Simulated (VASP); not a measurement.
# Cd3Ge (P1) in VASP: reference runs

How does Cd3Ge come out in PBE? The cell is run as given.

Program: VASP 6.6.1. These are calculated values, not measurements. Logs are shortened: lines on timing, memory, paths and dates and some standing lists are left out, and cuts for length are marked.

### 1 The cell of the first run

The typed cell holds 4 atoms: a = 5.515 Å, b = 5.500 Å, c = 5.547 Å, α = 133.20°, β = 132.66°, γ = 68.10°.

The cell comes from a database or a generator and needn't be the stable form of this composition.

### 2 Single point, PBE

File INCAR:

```
SYSTEM = Cd3Ge
PREC = Accurate
ENCUT = 520
EDIFF = 1E-7
ISMEAR = -1
SIGMA = 0.05
LREAL = .False.
LASPH = .True.
NELM = 100
ALGO = Normal
ISIF = 2
LWAVE = .False.
LCHARG = .True.
GGA = PE
LELF = .True.
LVHAR = .True.
NBANDS = 33
```

File KPOINTS:

```
Automatic mesh
0
Gamma
  7 7 8
  0 0 0
```

File POSCAR:

```
Cd3Ge
1.0
   -2.1706749100      2.2000371200      4.5675697800
    2.1635120200     -2.1878931100      4.5582640400
    2.2234071000      2.2406253000     -4.5617164900
Cd Ge
3 1
Direct
    0.7166849400      0.2183752300      0.4513223700
    0.2406650300      0.7158727000      0.4803695000
    0.4905965700      0.5195404400      0.9668994200
    0.0520534600      0.0462116300      0.1014087000
```

Potentials or basis: VASP PAW PBE potentials, release 64 (Cd, Ge_d).

The run is started by

```
cat potpaw_PBE.64/Cd/POTCAR potpaw_PBE.64/Ge_d/POTCAR > POTCAR
mpirun -np 1 vasp_std > vasp.out
```

OUTCAR:

```text
SYSTEM = Cd3Ge
   PREC = Accurate
   ENCUT = 520
   EDIFF = 1E-7
   ISMEAR = -1
   LREAL = .False.
   LASPH = .True.
   NELM = 100
   ISIF = 2
   GGA = PE

 ion  position               nearest neighbor table
   1  0.717  0.218  0.451-   3 2.90   4 2.92   2 3.00   4 3.02   3 3.05   2 3.07   2 3.17   2 3.25
                             3 3.37   3 3.40
   2  0.241  0.716  0.480-   3 2.86   4 2.89   1 3.00   1 3.07   3 3.09   4 3.11   1 3.17   1 3.25
                             4 3.34   3 3.34   3 3.45
   3  0.491  0.520  0.967-   4 2.74   2 2.86   1 2.90   4 3.01   1 3.05   2 3.09   4 3.23   2 3.34
                             1 3.37   1 3.40   2 3.45
   4  0.052  0.046  0.101-   3 2.74   2 2.89   1 2.92   3 3.01   1 3.02   2 3.11   3 3.23   2 3.34

  LATTYP: Found a triclinic cell.
 ALAT       =     8.2769077651
 B/A-ratio  =     0.5300575433
 C/A-ratio  =     1.1025669212
 COS(alpha) =     0.0015557794
 COS(beta)  =     0.5532285061
 COS(gamma) =     0.7895347074

  Lattice vectors:

 A1 = (  -6.5575940300,   2.1473049300,   4.5710222300)
 A2 = (  -4.3869191200,  -0.0527321900,   0.0034524500)
 A3 = (  -0.0071628900,   0.0121440100,   9.1258338200)

Analysis of symmetry for initial positions (statically):
=====================================================================
 Subroutine PRICEL returns:
 Original cell was already a primitive cell.

 Routine SETGRP: Setting up the symmetry group for a
 triclinic supercell.

 Subroutine GETGRP returns: Found  1 space group operations
 (whereof  1 operations were pure point group operations)
 out of a pool of  2 trial point group operations.

The static configuration has the point symmetry C_1 .

Analysis of symmetry for dynamics (positions and initial velocities):
=====================================================================
 Subroutine PRICEL returns:
 Original cell was already a primitive cell.

 Routine SETGRP: Setting up the symmetry group for a
 triclinic supercell.

 Subroutine GETGRP returns: Found  1 space group operations
 (whereof  1 operations were pure point group operations)
 out of a pool of  2 trial point group operations.

The dynamic configuration has the point symmetry C_1 .

 Subroutine INISYM returns: Found  1 space group operations
 (whereof  1 operations are pure point group operations),
 and found     1 'primitive' translations

----------------------------------------------------------------------------------------

                                     Primitive cell

  volume of cell :      88.8765

  direct lattice vectors                    reciprocal lattice vectors
    -2.170674910  2.200037120  4.567569780    -0.002619519  0.225078695  0.109277453
     2.163512020 -2.187893110  4.558264040     0.228071082 -0.002852988  0.109761838
     2.223407100  2.240625300 -4.561716490     0.225275591  0.222516672 -0.000119290

  length of vectors
     5.514951186  5.499584673  5.547359570     0.250217590  0.253124908  0.316642978

  position of ions in fractional coordinates (direct lattice)
     0.716684940  0.218375230  0.451322370
     0.240665030  0.715872700  0.480369500
     0.490596570  0.519540440  0.966899420
     0.052053460  0.046211630  0.101408700

  ion indices of the primitive-cell ions
   primitive index   ion index
                 1           1
                 2           2
                 3           3
                 4           4

----------------------------------------------------------------------------------------

 KPOINTS: Automatic mesh

Automatic generation of k-mesh.
 Grid dimensions read from file:
 generate k-points for:    7    7    8

 Generating k-lattice:

  Cartesian coordinates                     Fractional coordinates (reciprocal lattice)
    -0.000374217  0.032154099  0.015611065     0.142857143  0.000000000  0.000000000
     0.032581583 -0.000407570  0.015680263    -0.000000000  0.142857143  0.000000000
     0.028159449  0.027814584 -0.000014911    -0.000000000  0.000000000  0.125000000

  Length of vectors
     0.035745370  0.036160701  0.039580372

  Shift w.r.t. Gamma in fractional coordinates (k-lattice)
     0.000000000  0.000000000  0.000000000

 Subroutine IBZKPT returns following result:
 ===========================================

 Found    197 irreducible k-points:

 Following reciprocal coordinates:
            Coordinates               Weight
  0.000000  0.000000  0.000000      1.000000
  0.142857 -0.000000  0.000000      2.000000
  0.285714 -0.000000 -0.000000      2.000000
  0.428571  0.000000 -0.000000      2.000000
  0.000000  0.142857 -0.000000      2.000000
  0.142857  0.142857 -0.000000      2.000000
[... 16 lines left out ...]
 -0.428571  0.428571 -0.000000      2.000000
 -0.285714  0.428571 -0.000000      2.000000
 [... further k-points ...]
   k-points           NKPTS =    197   k-points in BZ     NKDIM =    197   number of bands    NBANDS=     33
   number of dos      NEDOS =    301   number of ions     NIONS =      4
   total plane-waves  NPLWV =  74088
   dimension x,y,z NGX =    42 NGY =   42 NGZ =   42
   dimension x,y,z NGXF=    84 NGYF=   84 NGZF=   84
   ions per type =               3   1
   NGX,Y,Z   is equivalent  to a cutoff of  12.66, 12.70, 12.59 a.u.
   NGXF,Y,Z  is equivalent  to a cutoff of  25.32, 25.39, 25.17 a.u.
 SYSTEM =  Cd3Ge
   PREC   = accura    normal or accurate (medium, high low for compatibility)
   ISTART =      0    job   : 0-new  1-cont  2-samecut
   ICHARG =      2    charge: 1-file 2-atom 10-const
   ISPIN  =      1    spin polarized calculation?
   LNONCOLLINEAR =      F non collinear calculations
   LSORBIT =      F    spin-orbit coupling
   LASPH  =      T    aspherical Exc in radial PAW
   ENCUT  =  520.0 eV  38.22 Ry    6.18 a.u.  10.25 10.23 10.31*2*pi/ulx,y,z
   NELM   =    100;   NELMIN=  2; NELMDL= -5     # of ELM steps
   EDIFF  = 0.1E-06   stopping-criterion for ELM
   LREAL  =      F    real-space projection
   EDIFFG = 0.1E-05   stopping-criterion for IOM
   NSW    =      0    number of steps for IOM
   IBRION =     -1    ionic relax: 0-MD 1-quasi-New 2-CG
   NFREE  =      0    steps in history (QN), initial steepest desc. (CG)
   ISIF   =      2    stress and relaxation
   ISYM   =      2    0-nonsym 1-usesym 2-fastsym
   POTIM  = 0.5000    time-step for ionic-motion
   TEBEG  =    0.0;   TEEND  =   0.0 temperature during run
   PSTRESS=    0.0 pullay stress
   NELECT =      50.0000    total number of electrons
   NUPDOWN=      -1.0000    fix difference up-down
   EMIN   =  10.00;   EMAX   =-10.00  energy-range for DOS
   EFERMI =   0.00;   METHOD = LEGACY
   ISMEAR =    -1;   SIGMA  =   0.05  broadening in eV -4-tet -1-fermi 0-gaus
   EFERMI_NEDOS =   21; number of points for ismear=-14 and -15
   IALGO  =     38    algorithm
   IMIX   =      4    mixing-type and parameters
     AMIX     =   0.40;   BMIX     =  1.00
     AMIX_MAG =   1.60;   BMIX_MAG =  1.00
  volume/ion in A,a.u.               =      22.22       149.94
  Fermi-wavevector in a.u.,A,eV,Ry     =   1.351458  2.553885 24.850205  1.826439
  Thomas-Fermi vector in A             =   2.478878
   LORBIT       =      0    0 simple, 1 ext, 2 COOP (PROOUT), +10 PAW based schemes
   GGA     = PE    functional components
   LHFCALC =     F    Hartree Fock is set to
   AEXX    =    0.0000 exact exchange contribution
   IVDW    =     0    specifies the selected vdW correction
   LEPSILON=     F    determine dielectric tensor
   LRPA    =     F    only Hartree local field effects (RPA)
 non-spin polarized calculation
  energy-cutoff  :      520.00
  volume of cell :       88.88
 maximum number of plane-waves:      2408
 NGX is ok and might be reduce to    42
   NGX = 21   NGY = 21   NGZ = 21

 number of electron      50.0000004 magnetization

 Free energy of the ion-electron system (eV)
  ---------------------------------------------------
  ext. energy  EPLUGINS =         0.00000000
  ---------------------------------------------------
  free energy    TOTEN  =        -5.97999767 eV

  energy without entropy =       -5.96541137  energy(sigma->0) =       -5.97270452

 E-fermi :   3.2970     XC(G=0): -10.7519

 val. band max:        3.2878469640   @ k =  -0.4286   0.4286   0.3750
 cond. band min:       3.3184920734   @ k =  -0.4286   0.4286   0.1250
 fundamental gap:      0.0306451094
 Fermi energy:         3.2970316564

 k-point     1 :       0.0000    0.0000    0.0000
  band No.  band energies     occupation
      1     -21.3011      2.00000
      2     -21.2994      2.00000
      3     -21.2929      2.00000
      4     -21.2879      2.00000
      5     -21.2843      2.00000
      6      -7.0866      2.00000
[... 25 lines left out ...]
     32       9.4365      0.00000
     33       9.9982      0.00000

 k-point     2 :       0.1429   -0.0000    0.0000
  band No.  band energies     occupation
      1     -21.3011      2.00000
      2     -21.2994      2.00000
      3     -21.2929      2.00000
      4     -21.2879      2.00000
      5     -21.2841      2.00000
      6      -6.9698      2.00000
[... 25 lines left out ...]
     32       8.7155      0.00000
     33       9.3683      0.00000

 k-point     3 :       0.2857   -0.0000   -0.0000
  band No.  band energies     occupation
      1     -21.3010      2.00000
      2     -21.2992      2.00000
      3     -21.2930      2.00000
      4     -21.2879      2.00000
      5     -21.2836      2.00000
      6      -6.7128      2.00000
[... 25 lines left out ...]
     32       9.3409      0.00000
     33      10.4671      0.00000

 k-point     4 :       0.4286    0.0000   -0.0000
  band No.  band energies     occupation
      1     -21.3009      2.00000
      2     -21.2991      2.00000
      3     -21.2931      2.00000
      4     -21.2879      2.00000
      5     -21.2832      2.00000
      6      -6.5033      2.00000
[... 25 lines left out ...]
     32       9.3258      0.00000
     33      10.4970      0.00000

 k-point     5 :       0.0000    0.1429   -0.0000
  band No.  band energies     occupation
      1     -21.3011      2.00000
      2     -21.2994      2.00000
      3     -21.2929      2.00000
      4     -21.2879      2.00000
      5     -21.2840      2.00000
      6      -6.9693      2.00000
[... 604 lines left out ...]
 k-point    22 :       0.4286    0.4286   -0.0000
  band No.  band energies     occupation
      1     -21.3008      2.00000
      2     -21.2989      2.00000
      3     -21.2936      2.00000
      4     -21.2886      2.00000
      5     -21.2817      2.00000
      6      -6.6925      2.00000
[... 25 lines left out ...]
     32      12.2643      0.00000
     33      12.6916      0.00000

 k-point    23 :      -0.4286    0.4286   -0.0000
  band No.  band energies     occupation
      1     -21.3008      2.00000
      2     -21.2988      2.00000
      3     -21.2936      2.00000
      4     -21.2886      2.00000
      5     -21.2817      2.00000
      6      -6.6951      2.00000
[... 25 lines left out ...]
     32      12.1507      0.00000
     33      13.3916      0.00000

 k-point    24 :      -0.2857    0.4286   -0.0000
  band No.  band energies     occupation
      1     -21.3009      2.00000
      2     -21.2989      2.00000
      3     -21.2934      2.00000
      4     -21.2884      2.00000
      5     -21.2821      2.00000
      6      -6.6469      2.00000
[... 25 lines left out ...]
     32      11.0479      0.00000
     33      12.0907      0.00000

 [... further k-points ...]

------------------------ aborting loop because EDIFF is reached ----------------------------------------

  FORCE on cell =-STRESS in cart. coord.  units (eV):
  Direction    XX          YY          ZZ          XY          YZ          ZX
  --------------------------------------------------------------------------------------
  -------------------------------------------------------------------------------------
  Total        2.0130396      1.6795699      0.8173730      0.6334114     -0.0193789      0.4576228
  in kB       36.2890829     30.2776208     14.7347907     11.4185128     -0.3493429      8.2495696
  external PRESSURE =      27.1004981 kB  Pullay stress =       0.0000000 kB

 VOLUME and BASIS-vectors are now :
 -----------------------------------------------------------------------------
  energy-cutoff  :      520.00
  volume of cell :       88.88
      direct lattice vectors                 reciprocal lattice vectors
    -2.170674910  2.200037120  4.567569780    -0.002619519  0.225078695  0.109277453
     2.163512020 -2.187893110  4.558264040     0.228071082 -0.002852988  0.109761838
     2.223407100  2.240625300 -4.561716490     0.225275591  0.222516672 -0.000119290

 POSITION                                       TOTAL-FORCE (eV/Angst)
 -----------------------------------------------------------------------------------
     -0.07976      2.11020      2.21012         0.098972      0.358359      0.542102
      2.09445      0.03955      2.17108         0.151446     -0.492643      0.658478
      2.20892      2.10909      0.19832         0.262027      0.761702     -0.800339
      0.21246      0.24063     -0.01420        -0.512445     -0.627418     -0.400240
 -----------------------------------------------------------------------------------
    total drift:                                0.000382      0.000158      0.000707

  FREE ENERGIE OF THE ION-ELECTRON SYSTEM (eV)
  ---------------------------------------------------
  free  energy   TOTEN  =        -5.9799976712 eV

  energy  without entropy=       -5.9654113695  energy(sigma->0) =       -5.97270452
```

Wall time 7.3 min (1 thread of Intel Xeon 6975P-C (Granite Rapids), shared host); peak memory 0.61 GiB.

What came out:

```yaml
Free_energy: -5.9800 eV
Pressure: 2.7 GPa
Largest_force: 1.136 eV/Å
Band_gap_on_the_k_mesh: none (metal or under the smearing width)
```

Forces on the atoms (eV/Å):
```
Cd   0.099  0.358  0.542
Cd   0.151 -0.493  0.658
Cd   0.262  0.762 -0.800
Ge  -0.512 -0.627 -0.400
```

Stress tensor (GPa, compression positive):
```
 3.63  1.14  0.82
 1.14  3.03 -0.03
 0.82 -0.03  1.47
```

Levels at points of the mesh, in eV from the Fermi level:
| k point | band 23 | band 24 | band 25 | band 26 | band 27 | band 28 |
| --- | --- | --- | --- | --- | --- | --- |
| (0.00, 0.00, 0.00) | -2.11 | -0.20 | -0.17 | 0.99 | 1.65 | 1.76 |
| (0.00, 0.00, 0.50) | -3.32 | -3.02 | -2.60 | -1.50 | 1.97 | 2.77 |

Caveat: forces of over 1 eV/Å show positions far from the minimum, so gaps and moduli don't describe the material at rest.
